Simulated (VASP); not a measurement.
# BaSr2P2O8 (R-3m) in VASP: electric field gradients with r2SCAN

Aim: the electric field gradients of BaSr2P2O8 with r2SCAN.

All numbers are computed with VASP 6.6.1; they aren't measurements. Logs are shortened: lines on timing, memory, paths and dates and some standing lists are left out, and cuts for length are marked.

### 1 The cell of the first run

The structure is trigonal, space group R-3m (No. 166). The conventional cell has a = 5.535 Å, b = 5.535 Å, c = 20.424 Å, α = 90.00°, β = 90.00°, γ = 120.00°. Ba (site symmetry -3m) has 12 O at 2.72 to 3.20 Å and 6 P at 3.56 Å within 3.6 Å. Within 3.4 Å of Sr (site symmetry 3m) lie 10 O at 2.54 to 2.80 Å and 3 P at 3.34 Å. Within 2.1 Å of P (site symmetry 3m) lie 4 O at 1.55 to 1.56 Å. Within 2.1 Å of O (site symmetry 3m) lie 1 P at 1.55 Å. O (site symmetry m) has 1 P at 1.56 Å within 2.1 Å.

### 2 Electric field gradients, r2SCAN

File POSCAR:

```
BaSr2P2O8
1.0
    2.7676170970      1.5978844760      6.8079676755
   -2.7676170970      1.5978844760      6.8079676755
    0.0000000000     -3.1957689519      6.8079676755
Ba Sr P O
1 2 2 8
Direct
    0.0000000000      0.0000000000      0.0000000000
    0.7907360000      0.7907360000      0.7907360000
    0.2092640000      0.2092640000      0.2092640000
    0.5900430000      0.5900430000      0.5900430000
    0.4099570000      0.4099570000      0.4099570000
    0.6661480000      0.6661480000      0.6661480000
    0.3338520000      0.3338520000      0.3338520000
    0.7171570000      0.2573500000      0.7171570000
    0.2573500000      0.7171570000      0.7171570000
    0.7171570000      0.7171570000      0.2573500000
    0.2828430000      0.7426500000      0.2828430000
    0.7426500000      0.2828430000      0.2828430000
    0.2828430000      0.2828430000      0.7426500000
```

File INCAR.step1:

```
SYSTEM = BaSr2P2O8
PREC     = Accurate       ! precision mode
ENCUT    = 520            ! plane-wave cutoff, eV
ISMEAR   = -1             ! smearing method
SIGMA    = 0.02           ! smearing width, eV
LREAL    = .FALSE.        ! projectors in reciprocal space
LASPH    = .TRUE.         ! aspherical terms in the spheres
NELM     = 100            ! most SCF steps
NBANDS   = 56             ! bands
GGA      = PE             ! functional
ALGO     = Normal         ! electronic algorithm
EDIFF    = 1E-4           ! SCF threshold, eV
LWAVE    = .TRUE.         ! write WAVECAR
LCHARG   = .FALSE.        ! write CHGCAR
LUSENCCL = .FALSE.
```

File INCAR.step2:

```
SYSTEM = BaSr2P2O8
PREC     = Accurate       ! precision mode
ENCUT    = 520            ! plane-wave cutoff, eV
EDIFF    = 1E-8           ! SCF threshold, eV
ISMEAR   = -1             ! smearing method
SIGMA    = 0.02           ! smearing width, eV
LREAL    = .FALSE.        ! projectors in reciprocal space
LASPH    = .TRUE.         ! aspherical terms in the spheres
NELM     = 100            ! most SCF steps
ALGO     = Normal         ! electronic algorithm
ISIF     = 2              ! what is computed and relaxed
LWAVE    = .FALSE.        ! write WAVECAR
LCHARG   = .FALSE.        ! write CHGCAR
METAGGA  = R2SCAN         ! meta-GGA
LMIXTAU  = .TRUE.       
LEFG     = .TRUE.       
NBANDS   = 56             ! bands
ISTART   = 1            
LUSENCCL = .FALSE.
```

File KPOINTS:

```
regular mesh
0
G
  5 5 5
  0 0 0
```

Potentials or basis: VASP PAW PBE potentials, release 64 (Ba_sv, Sr_sv, P, O).

Run with:

```console
cat potpaw_PBE.64/Ba_sv/POTCAR potpaw_PBE.64/Sr_sv/POTCAR potpaw_PBE.64/P/POTCAR potpaw_PBE.64/O/POTCAR > POTCAR
cp INCAR.step1 INCAR
mpirun -np 1 vasp_std > vasp.out
cp INCAR.step2 INCAR
mpirun -np 1 vasp_std > vasp.out
```

OUTCAR:

```text
SYSTEM = BaSr2P2O8
   PREC = Accurate
   ENCUT = 520
   EDIFF = 1E-8
   ISMEAR = -1
   LREAL = .FALSE.
   LASPH = .TRUE.
   NELM = 100
   ISIF = 2
   METAGGA = R2SCAN
   ISTART = 1

 ion  position               nearest neighbor table
   1  0.000  0.000  0.000-   8 2.72   9 2.72  11 2.72  12 2.72  10 2.72  13 2.72   6 3.20   7 3.20
                             6 3.20   6 3.20   7 3.20   7 3.20   5 3.56   4 3.56   5 3.56   4 3.56
   2  0.791  0.791  0.791-   6 2.54  10 2.78   9 2.78   8 2.78  11 2.80  12 2.80  13 2.80  13 2.80
                            11 2.80  12 2.80   5 3.34   5 3.34   5 3.34   3 3.64   3 3.64   3 3.64
   3  0.209  0.209  0.209-   7 2.54  13 2.78  12 2.78  11 2.78   8 2.80   9 2.80  10 2.80  10 2.80
                             9 2.80   8 2.80   4 3.34   4 3.34   4 3.34   2 3.64   2 3.64   2 3.64
   4  0.590  0.590  0.590-   6 1.55  10 1.56   9 1.56   8 1.56   3 3.34   3 3.34   3 3.34   1 3.56
                             1 3.56   1 3.56
   5  0.410  0.410  0.410-   7 1.55  13 1.56  12 1.56  11 1.56   2 3.34   2 3.34   2 3.34   1 3.56
                             1 3.56   1 3.56
   6  0.666  0.666  0.666-   4 1.55   2 2.54   1 3.20   1 3.20   1 3.20
   7  0.334  0.334  0.334-   5 1.55   3 2.54   1 3.20   1 3.20   1 3.20
   8  0.717  0.257  0.717-   4 1.56   1 2.72   2 2.78   3 2.80   3 2.80
   9  0.257  0.717  0.717-   4 1.56   1 2.72   2 2.78   3 2.80   3 2.80
  10  0.717  0.717  0.257-   4 1.56   1 2.72   2 2.78   3 2.80   3 2.80
  11  0.283  0.743  0.283-   5 1.56   1 2.72   3 2.78   2 2.80   2 2.80
  12  0.743  0.283  0.283-   5 1.56   1 2.72   3 2.78   2 2.80   2 2.80
  13  0.283  0.283  0.743-   5 1.56   1 2.72   3 2.78   2 2.80   2 2.80

  LATTYP: Found a trigonal (rhomboedric) cell.
 ALAT       =     7.5207288919
 COS(alpha) =     0.7291541794

  Lattice vectors:

 A1 = (   2.7676170970,   1.5978844760,   6.8079676755)
 A2 = (  -2.7676170970,   1.5978844760,   6.8079676755)
 A3 = (   0.0000000000,  -3.1957689519,   6.8079676755)

Analysis of symmetry for initial positions (statically):
=====================================================================
 Subroutine PRICEL returns:
 Original cell was already a primitive cell.

 Routine SETGRP: Setting up the symmetry group for a
 trigonal (rhombohedral) supercell.

 Subroutine GETGRP returns: Found 12 space group operations
 (whereof 12 operations were pure point group operations)
 out of a pool of 12 trial point group operations.

The static configuration has the point symmetry D_3d.

Analysis of symmetry for dynamics (positions and initial velocities):
=====================================================================
 Subroutine PRICEL returns:
 Original cell was already a primitive cell.

 Routine SETGRP: Setting up the symmetry group for a
 trigonal (rhombohedral) supercell.

 Subroutine GETGRP returns: Found 12 space group operations
 (whereof 12 operations were pure point group operations)
 out of a pool of 12 trial point group operations.

The dynamic configuration has the point symmetry D_3d.

 Subroutine INISYM returns: Found 12 space group operations
 (whereof 12 operations are pure point group operations),
 and found     1 'primitive' translations

----------------------------------------------------------------------------------------

                                     Primitive cell

  volume of cell :     180.6426

  direct lattice vectors                    reciprocal lattice vectors
     2.767617097  1.597884476  6.807967675     0.180660829  0.104304578  0.048962238
    -2.767617097  1.597884476  6.807967675    -0.180660829  0.104304578  0.048962238
     0.000000000 -3.195768952  6.807967675     0.000000000 -0.208609157  0.048962238

  length of vectors
     7.520728892  7.520728892  7.520728892     0.214278046  0.214278046  0.214278046

  position of ions in fractional coordinates (direct lattice)
[... 121 lines left out ...]
   LHFCALC =     F    Hartree Fock is set to
   AEXX    =    0.0000 exact exchange contribution
   IVDW    =     0    specifies the selected vdW correction
   LEPSILON=     F    determine dielectric tensor
   LRPA    =     F    only Hartree local field effects (RPA)
 non-spin polarized calculation
  energy-cutoff  :      520.00
  volume of cell :      180.64
 maximum number of plane-waves:      4883
   NGX = 27   NGY = 27   NGZ = 27

 number of electron      88.0000005 magnetization

 Free energy of the ion-electron system (eV)
  ---------------------------------------------------
  ext. energy  EPLUGINS =         0.00000000
  ---------------------------------------------------
  free energy    TOTEN  =      -163.33149781 eV

  energy without entropy =     -163.33149781  energy(sigma->0) =     -163.33149781

 E-fermi :   2.2088     XC(G=0): -10.7338

 val. band max:        1.7193954610   @ k =   0.4000   0.4000   0.4000
 cond. band min:       7.7902175277   @ k =   0.0000   0.0000   0.0000
 fundamental gap:      6.0708220667
 Fermi energy:         2.2088348513

 k-point     1 :       0.0000    0.0000    0.0000
  band No.  band energies     occupation
      1     -32.1993      2.00000
      2     -32.1414      2.00000
      3     -23.3063      2.00000
      4     -19.1139      2.00000
      5     -18.9869      2.00000
      6     -16.6765      2.00000
[... 1110 lines left out ...]
     55      10.8894      0.00000
     56      11.0294      0.00000

------------------------ aborting loop because EDIFF is reached ----------------------------------------

  FORCE on cell =-STRESS in cart. coord.  units (eV):
  Direction    XX          YY          ZZ          XY          YZ          ZX
  --------------------------------------------------------------------------------------
  -------------------------------------------------------------------------------------
  Total       -5.4422197     -5.4422197     -4.6260742      0.0000000     -0.0000000     -0.0000000
  in kB      -48.2688041    -48.2688041    -41.0301454      0.0000000     -0.0000000     -0.0000000
  external PRESSURE =     -45.8559179 kB  Pullay stress =       0.0000000 kB

 VOLUME and BASIS-vectors are now :
 -----------------------------------------------------------------------------
  energy-cutoff  :      520.00
  volume of cell :      180.64
      direct lattice vectors                 reciprocal lattice vectors
     2.767617097  1.597884476  6.807967675     0.180660829  0.104304578  0.048962238
    -2.767617097  1.597884476  6.807967675    -0.180660829  0.104304578  0.048962238
     0.000000000 -3.195768952  6.807967675     0.000000000 -0.208609157  0.048962238

 POSITION                                       TOTAL-FORCE (eV/Angst)
 -----------------------------------------------------------------------------------
      0.00000      0.00000      0.00000         0.000000      0.000000      0.000000
      0.00000      0.00000     16.14992         0.000000      0.000000      0.098926
      0.00000      0.00000      4.27399         0.000000     -0.000000     -0.098926
      0.00000      0.00000     12.05098         0.000000     -0.000000     -0.102276
      0.00000      0.00000      8.37292         0.000000      0.000000      0.102276
      0.00000      0.00000     13.60534         0.000000     -0.000000     -0.614153
      0.00000      0.00000      6.81856         0.000000      0.000000      0.614153
      1.27257     -0.73472     11.51679        -0.515908      0.297860      0.215097
     -1.27257     -0.73472     11.51679         0.515908      0.297860      0.215097
      0.00000      1.46944     11.51679         0.000000     -0.595719      0.215097
     -1.27257      0.73472      8.90711         0.515908     -0.297860     -0.215097
      1.27257      0.73472      8.90711        -0.515908     -0.297860     -0.215097
      0.00000     -1.46944      8.90711         0.000000      0.595719     -0.215097
 -----------------------------------------------------------------------------------
    total drift:                               -0.000000     -0.000000     -0.000000

  FREE ENERGIE OF THE ION-ELECTRON SYSTEM (eV)
  ---------------------------------------------------
  free  energy   TOTEN  =      -163.3314978075 eV

  energy  without entropy=     -163.3314978075  energy(sigma->0) =     -163.33149781

 Electric field gradients (V/A^2)
---------------------------------------------------------------------
 ion       V_xx      V_yy      V_zz      V_xy      V_xz      V_yz
---------------------------------------------------------------------
   1      95.021    95.021  -190.043    -0.000     0.000    -0.000
   2       8.353     8.353   -16.706     0.000    -0.000    -0.000
   3       8.353     8.353   -16.706     0.000    -0.000    -0.000
   4       3.254     3.254    -6.507     0.000    -0.000    -0.000
   5       3.254     3.254    -6.507     0.000     0.000    -0.000
   6     -44.015   -44.015    88.030    -0.000     0.000    -0.000
   7     -44.015   -44.015    88.030     0.000     0.000    -0.000
   8      41.214    -1.589   -39.625   -37.069   -45.293    26.150
   9      41.214    -1.589   -39.625    37.069    45.293    26.150
  10     -22.991    62.616   -39.625    -0.000    -0.000   -52.299
  11      41.214    -1.589   -39.625   -37.069   -45.293    26.150
  12      41.214    -1.589   -39.625    37.069    45.293    26.150
  13     -22.991    62.616   -39.625     0.000    -0.000   -52.299
---------------------------------------------------------------------

 Electric field gradients after diagonalization (V/A^2)
 (convention: |V_zz| > |V_xx| > |V_yy|)
----------------------------------------------------------------------
 ion       V_xx      V_yy      V_zz     asymmetry (V_yy - V_xx)/ V_zz
----------------------------------------------------------------------
   1      95.021    95.021  -190.043       0.000
   2       8.353     8.353   -16.706       0.000
   3       8.353     8.353   -16.706       0.000
   4       3.254     3.254    -6.507       0.000
   5       3.254     3.254    -6.507       0.000
   6     -44.015   -44.015    88.030       0.000
   7     -44.015   -44.015    88.030       0.000
   8     -61.638   -22.991    84.629       0.457
   9     -61.638   -22.991    84.629       0.457
  10     -61.638   -22.991    84.629       0.457
  11     -61.638   -22.991    84.629       0.457
  12     -61.638   -22.991    84.629       0.457
  13     -61.638   -22.991    84.629       0.457
----------------------------------------------------------------------

           NMR quadrupolar parameters

 Cq : quadrupolar parameter    Cq=e*Q*V_zz/h
 eta: asymmetry parameters     (V_yy - V_xx)/ V_zz
 Q  : nuclear electric quadrupole moment in mb (millibarn)
----------------------------------------------------------------------
 ion       Cq(MHz)       eta       Q (mb)
----------------------------------------------------------------------
   1      -0.460       0.000       1.000
   2      -0.040       0.000       1.000
   3      -0.040       0.000       1.000
   4      -0.016       0.000       1.000
   5      -0.016       0.000       1.000
   6       0.213       0.000       1.000
   7       0.213       0.000       1.000
   8       0.205       0.457       1.000
   9       0.205       0.457       1.000
  10       0.205       0.457       1.000
  11       0.205       0.457       1.000
  12       0.205       0.457       1.000
  13       0.205       0.457       1.000
----------------------------------------------------------------------
```

Wall time 3.8 min (1 × NVIDIA H100 80GB with 1 thread of AMD EPYC 7R13 (Zen 3), shared host); peak memory 1.6 GiB.

Results:

- Free energy: -163.3315 eV
- Pressure: -4.6 GPa
- Largest force: 0.633 eV/Å
- Band gap on the k mesh: 6.07 eV (least direct gap 6.25 eV)
- Largest electric field gradient by atom: Ba -190.0; Sr -16.7; P -6.5; O +88.0, +84.6 (each value once) V/Å²

Forces on the atoms (eV/Å):
```
Ba   0.000  0.000  0.000
Sr   0.000  0.000  0.099
Sr   0.000  0.000 -0.099
P    0.000  0.000 -0.102
P    0.000  0.000  0.102
O    0.000  0.000 -0.614
O    0.000  0.000  0.614
O   -0.516  0.298  0.215
O    0.516  0.298  0.215
O    0.000 -0.596  0.215
O    0.516 -0.298 -0.215
O   -0.516 -0.298 -0.215
O    0.000  0.596 -0.215
```

Electric field gradients, principal values (V/Å²):
```tsv
atom	least	middle	greatest (by size)
1 Ba	95.021	95.021	-190.043
2 Sr	8.353	8.353	-16.706
3 Sr	8.353	8.353	-16.706
4 P	3.254	3.254	-6.507
5 P	3.254	3.254	-6.507
6 O	-44.015	-44.015	88.030
7 O	-44.015	-44.015	88.030
8 O	-22.991	-61.638	84.629
9 O	-22.991	-61.638	84.629
10 O	-22.991	-61.638	84.629
11 O	-22.991	-61.638	84.629
12 O	-22.991	-61.638	84.629
13 O	-22.991	-61.638	84.629
```

Caveat: the cell stands under tension; without QUAD_EFG the Cq values of the log hold for a quadrupole moment of 1 mb, not for the nuclei; the PAW data sets were made with another functional, which shifts forces and pressure a little; spin-orbit coupling is left out, which moves the levels of the heavy elements; an odd mesh through Γ misses points on the zone boundary, where band edges can lie.
